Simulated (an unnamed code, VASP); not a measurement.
# Cross-check of Si3NiP4 between VASP and the unnamed code, part 2 of 2

Wanted: the spread between two codes on one cell, functional and k mesh. The cell is taken from a series of runs on this material, whose earlier steps may have relaxed, scaled, displaced or heated it; both programs get it as it stands.

VASP 6.6.1 and the unnamed code.

So far: The structure; VASP: relaxation of cell and atoms, PBEsol.

### 3. The unnamed code: relaxation of cell and atoms, PBEsol

Level of this step: the unnamed code beside VASP: Kohn-Sham DFT, plane waves, PBEsol (unnamed code).

The unnamed code runs on its default PAW (the set named soft_2) files.

The same cell, functional, mesh and smearing now go to the unnamed code, which takes its cutoff from its data sets.

Input file input.yaml:

```yaml
crystal:
  lattice:
    - [-2.5799, 2.5799, 5.175]
    - [2.5799, -2.5799, 5.175]
    - [2.5799, 2.5799, -5.175]
  atoms:
    - { symbol: Si, position: [0.5, 0.5, 0.0] }
    - { symbol: Si, position: [0.25, 0.75, 0.5] }
    - { symbol: Si, position: [0.75, 0.25, 0.5] }
    - { symbol: Ni, position: [0.0, 0.0, 0.0] }
    - { symbol: P, position: [0.6386, 0.1242, 0.0] }
    - { symbol: P, position: [0.8758, 0.8758, 0.5144] }
    - { symbol: P, position: [0.1242, 0.6386, 0.0] }
    - { symbol: P, position: [0.3614, 0.3614, 0.4856] }
kpoints:
  mp_grid: { grid: [8, 8, 8] }
hamiltonian:
  xc: pbesol
scf:
  occupations: { method: gaussian, width: 0.01 }
output:
  forces: true
  stress: true
  eigenvalues: true
relax:
  adjacent_minimum: "off"
  f_tol: 0.005
  max_steps: 60
  cell: { stress_tol: 0.03 }
```

The run is started by

```
> dft run input.yaml --threads 8 --pin off --max-ram 16384MiB --backend cpu --events-out ev --progress --plain --runs-dir out
```

Numbers of over 12 decimals in the logs are rounded to 6 here.

Output:

```text
Engine: dft, aarch64-unknown-linux-gnu
Pseudopotentials: kind: paw
Pseudopotential: Si, paw, valence charge 4, recommended cutoff 420 eV (normal), Si.paw
Pseudopotential: Ni, paw, valence charge 18, recommended cutoff 420 eV (normal), Ni.paw
Pseudopotential: P, paw, valence charge 5, recommended cutoff 420 eV (normal), P.paw
Functional definition: PBEsol
  exchange = pbesol_x
  correlation = pbesol_c
Crystal: 8 atoms, lattice volume = 137.777 Å³
Basis set: ecut = 420 eV, 2705 PW (Γ), exchange–correlation on 90×90×90 points (8 copies of the dense FFT grid, shifted against one another)
Bands: 33, of which v1, the nominal top of the filled ones, is band 25 counted from 1 (24 counted from 0)
Symmetry: 8 space group operations
Space group: I-42m (ITA 121), of the structure as read, at distance tolerance 5.2e-5 Å
k-points: 59 of 512 (time reversal used)
Non-local potential: Si, projectors of the file, l = 0: 2, l = 1: 2, l = 2: 2
Non-local potential: Ni, projectors of the file, l = 0: 3, l = 1: 2, l = 2: 3, l = 3: 1
Non-local potential: P, projectors of the file, l = 0: 2, l = 1: 2, l = 2: 2
PAW form: soft (Blöchl's): semilocal exchange-correlation on the pseudo side does not see the compensation charge
PAW frozen core: Si, regenerated for the run's functional, and the local potential with it (the file was generated under x = pbe(κ = 0.804, μ = 0.219515), c = pbe(β = 0.066725))
PAW frozen core: Ni, regenerated for the run's functional, and the local potential with it (the file was generated under x = pbe(κ = 0.804, μ = 0.219515), c = pbe(β = 0.066725))
PAW frozen core: P, regenerated for the run's functional, and the local potential with it (the file was generated under x = pbe(κ = 0.804, μ = 0.219515), c = pbe(β = 0.066725))
PAW one-centre angular grid: Si, 110 points (default); XC on 64 Gauss nodes
PAW one-centre angular grid: Ni, 590 points (default); XC on 64 Gauss nodes
PAW one-centre angular grid: P, 110 points (default); XC on 64 Gauss nodes
Initial density: superposition of atomic densities (neutral atoms: chi_scale 0, normalization atom), corrected by the library's trained network
Initial wavefunctions: pseudopotential atomic-orbital guess
Functional: x = pbesol(κ = 0.804, μ = 0.123457), c = pbesol(β = 0.046)
SCF iter   1: F=—  HF=-10631.912867 eV  |F-HF|=—  |Δ(HF+E_count)|=         —  Δρ=1.23e-2  dr2=1.68e-1  ethr=1.77e-3  ⟨swp⟩=9.2  Hψ=11268  notcnv=0
preconditioner: auto → Resta (q_TF=auto, 2.304 Å⁻¹)  ε∞=7.5  [insulator: Δε(μ)=0.234 eV  Ē_g=8.014 eV  σ=0.010 eV  W_gap=1.00  n_scr=30 (ndim 8)  ℏωp=20.5 eV  f_vac=0.000  D(μ)=0.00/eV (n_scr^D=0)  ε∞_Penn≈7.5]
SCF iter   2: F=—  HF=-10631.897493 eV  |F-HF|=—  |Δ(HF+E_count)|=   1.54e-2  Δρ=4.06e-3  dr2=2.64e-2  ethr=3.35e-4  ⟨swp⟩=2.1  Hψ=2805  notcnv=0  defer=149
SCF iter   3: F=—  HF=-10631.894433 eV  |F-HF|=—  |Δ(HF+E_count)|=   3.06e-3  Δρ=6.50e-4  dr2=9.37e-4  ethr=5.28e-5  ⟨swp⟩=2.3  Hψ=2522  notcnv=0  defer=151
SCF iter   4: F=—  HF=-10631.894399 eV  |F-HF|=—  |Δ(HF+E_count)|=   3.44e-5  Δρ=1.89e-4  dr2=6.05e-5  ethr=1.87e-6  ⟨swp⟩=2.3  Hψ=3170  notcnv=0  defer=151
SCF iter   5: F=—  HF=-10631.894429 eV  |F-HF|=—  |Δ(HF+E_count)|=   3.07e-5  Δρ=4.58e-5  dr2=2.71e-6  ethr=1.21e-7  ⟨swp⟩=2.2  Hψ=2819  notcnv=0  defer=151
SCF iter   6: F=—  HF=-10631.894430 eV  |F-HF|=—  |Δ(HF+E_count)|=   8.76e-7  Δρ=3.96e-5  dr2=1.65e-6  ethr=5.41e-9  ⟨swp⟩=2.1  Hψ=3210  notcnv=0  defer=151
SCF iter   7: F=-10631.894430 eV  HF=-10631.894430 eV  |F-HF|=2.63e-9  |Δ(HF+E_count)|=   3.36e-8  Δρ=3.01e-6  dr2=1.47e-8  ethr=2.00e-10  ⟨swp⟩=10.5  Hψ=11062  notcnv=0
SCF 1 converged in 7 iterations: F = -10631.894430 eV  dr2 = 1.47e-8
  greatest PAW one-centre occupation: 1.001 electrons in one spin orbital (limit 2), on the Ni atom at site 3 (counted from 0), in its partial waves of l = 1
relax step   1: F+E_penalty+E_count = -10631.89443002 eV  Δ(F+E_penalty+E_count) = +0.000e0 eV  max|allowed force component| = 1.760e-1 eV/Å  Δτ_max = 0.0000 Å  P = +0.006 GPa  Ω = 137.777 Å³  (7 SCF iters, dr2 threshold 1.00e-7 eV, accepted)
[...]
relax step   2: F+E_penalty+E_count = -10631.90125151 eV  Δ(F+E_penalty+E_count) = -6.821e-3 eV  max|allowed force component| = 7.639e-2 eV/Å  Δτ_max = 0.0092 Å  P = +0.014 GPa  Ω = 137.820 Å³  energy of the carried Pulay correction = -9.585e-6 eV  (6 SCF iters, dr2 threshold 8.00e-7 eV, accepted)
[...]
relax step   3: F+E_penalty+E_count = -10631.90282458 eV  Δ(F+E_penalty+E_count) = -1.573e-3 eV  max|allowed force component| = 4.747e-3 eV/Å  Δτ_max = 0.0071 Å  P = +0.006 GPa  Ω = 137.882 Å³  energy of the carried Pulay correction = -2.322e-5 eV  (6 SCF iters, dr2 threshold 3.65e-7 eV, accepted)
[...]
relax step   4: F+E_penalty+E_count = -10631.90284741 eV  Δ(F+E_penalty+E_count) = -2.283e-5 eV  max|allowed force component| = 4.749e-3 eV/Å  Δτ_max = 0.0000 Å  P = +0.006 GPa  Ω = 137.882 Å³  stress off target by 1.72e-2 GPa  SCF on the basis re-selected at this cell (its energy is not comparable with the rows above)  (6 SCF iters)
basis re-selected at this cell: Δ(F+E_penalty+E_count) = -2.283e-5 eV, ΔP = +0.001 GPa vs the last step (what re-selecting the basis moved, of the pressure what is left beyond the Pulay correction that the steps carried, after the strain that the cell walked since its last selection, with what the two solves' SCF thresholds leave and, on support functions, any second-order correction that the steps lacked; it is no m [...]
SCF converged after 6 iterations
Free energy (F): -10631.902847 eV
Harris-Foulkes:  -10631.902847 eV  (|F-HF|=3.64e-12)
Internal energy: -10631.902847 eV  (E = F + TS)
E sigma→0 (E₀):  -10631.902847 eV
Fermi energy:    8.910354 eV
--- Per-component energies (eV) ---
  E_band       = -385.067856
  E_kinetic    = 695.989108
  E_local      = -6233.708022  (includes V_loc(G=0)·N_el)
  E_nonlocal   = 847.897285
  E_hartree    = 2682.609656
  E_xc         = -497.452615
  E_vxc        = -499.076382  (∫ρ·V_xc dr)
  E_paw        = -5308.001996  (= ΣΔE_a)
  E_vpaw       = -561.389532  (= ΣTr[D̂ρ^β])
  E_aug_tail   = 0.000488  (compensation charges beyond the density's cutoff)
  E_ewald      = -2819.713107
  E_core_change = 0.476355  (= ΣΔE_core)
  E_smearing   = -0.000000  (= −TS)
  E_closure    = -0.000000  (closes the sum)
  Σ components = -10631.902847   (vs F -10631.902847, Δ=0.00e0)
--- Forces (eV/Å), atoms counted from 1 ---
  atom   1  Si     0.00000000     0.00000000     0.00000000
  atom   2  Si     0.00000000    -0.00000000     0.00000000
  atom   3  Si     0.00000000     0.00000000     0.00000000
  atom   4  Ni     0.00000000     0.00000000     0.00000000
  atom   5  P      0.00064129    -0.00064129    -0.00474871
  atom   6  P     -0.00064129    -0.00064129     0.00474871
  atom   7  P     -0.00064129     0.00064129    -0.00474871
  atom   8  P      0.00064129     0.00064129     0.00474871
  max |Σ_I F_I| component: 9.02e-17 eV/Å
--- Stress (GPa, compression-positive) ---
        0.017242       0.000000       0.000000
        0.000000       0.017242      -0.000000
       -0.000000      -0.000000      -0.015587
  P = ⅓ Tr σ = 0.0063 GPa (0.063 kbar)
--- Band table (eV; the first three rows and the last of 59) ---
  k-point 0: bands = [... 21 lower, 7.0563, 8.3456, 8.7764, 8.7764, 9.2574, 9.4667, 10.9139, 10.9139, ... 4 higher]
  k-point 1: bands = [... 21 lower, 7.0753, 7.9346, 8.1931, 8.7363, 9.2913, 10.2830, 10.9565, 11.0668, ... 4 higher]
  k-point 2: bands = [... 21 lower, 7.1183, 7.3547, 7.6786, 8.6511, 9.5426, 10.8076, 10.9880, 11.2623, ... 4 higher]
  k-point 58: bands = [... 21 lower, 6.4495, 7.6895, 7.6895, 7.7606, 9.0492, 9.1257, 9.1257, 9.3647, ... 4 higher]
--- Relaxed structure (3 steps of the walk, 3 accepted, 1 SCFs on fresh bases) ---
  F+E_penalty+E_count = -10631.90284741 eV   max|allowed force component| = 4.749e-3 eV/Å   (the final SCF, on the basis selected at the relaxed cell)
  cell:  # Å, volume = 137.8821 Å³
    - [-2.580543, 2.580543, 5.176376]
    - [2.580543, -2.580543, 5.176376]
    - [2.580543, 2.580543, -5.176376]
  atoms:
    - { symbol: Si, position: [0.500000, 0.500000, 0] }
    - { symbol: Si, position: [0.25, 0.750000, 0.500000] }
    - { symbol: Si, position: [0.750000, 0.25, 0.500000] }
    - { symbol: Ni, position: [0, 0, 0] }
    - { symbol: P, position: [0.641158, 0.122431, 0.0] }
    - { symbol: P, position: [0.877569, 0.877569, 0.518727] }
    - { symbol: P, position: [0.122431, 0.641158, 0.0] }
    - { symbol: P, position: [0.358842, 0.358842, 0.481273] }
```

It took 16 s on 8 threads of Arm Neoverse V2, shared host; peak memory 0.71 GiB.

The column dr2 measures how far the density is from self-consistency, as an energy; F and HF (Harris–Foulkes) agree once it is small.

### 4. Side by side

Known differences besides the potentials themselves: the data sets hold 50 valence electrons in the unnamed code (on its default PAW (the set named soft_2) files) and 42 in VASP; the cutoff is 420 eV in the unnamed code and 600 eV in VASP; the unnamed code makes its cores anew for this functional, VASP keeps those of its PBE data sets; the unnamed code adds a Pulay correction to the stress that steers its cell, VASP none. Total energies have different zeros and are not compared.

The two programs side by side:

```
                                         quantity  unnamed   VASP  difference
                                      volume (Å³)  137.88  138.00     -0.08 %
edge a after relaxation, in the typed setting (Å)   6.333   6.334     -0.01 %
```

### 5. Results

| Quantity | Value |
| --- | --- |
| difference in volume (relaxation of cell and atoms, PBEsol) | -0.083 % |

The difference in volume is -0.083 % (relaxation of cell and atoms, PBEsol), within the 1.2 % picked in this series as the mark of a large difference, as far as the stopping tolerances let one tell. The data sets hold unlike numbers of valence electrons (50 in the unnamed code and 42 in VASP), so part of the differences may come from the potentials. 1 further pair of this series is not shown here. Such differences can come from data sets, numerical settings and the points named under the comparisons, not from the functional's error against experiment.

[Lines on the potential files, build, host, timing and source positions are cut from VASP's logs without a mark.]

[Logs are printed without paths, hosts, clocks, repeated set-up lines and the standing remarks that a program may print on its own settings, such as how far it seeks lower states.]

[Hosts, paths, dates, database ids (printed as entryN), source tags and the programs' standing remarks are cut or masked in the printed files.]

[VASP runs that did not converge can be left out without a line of their own.]
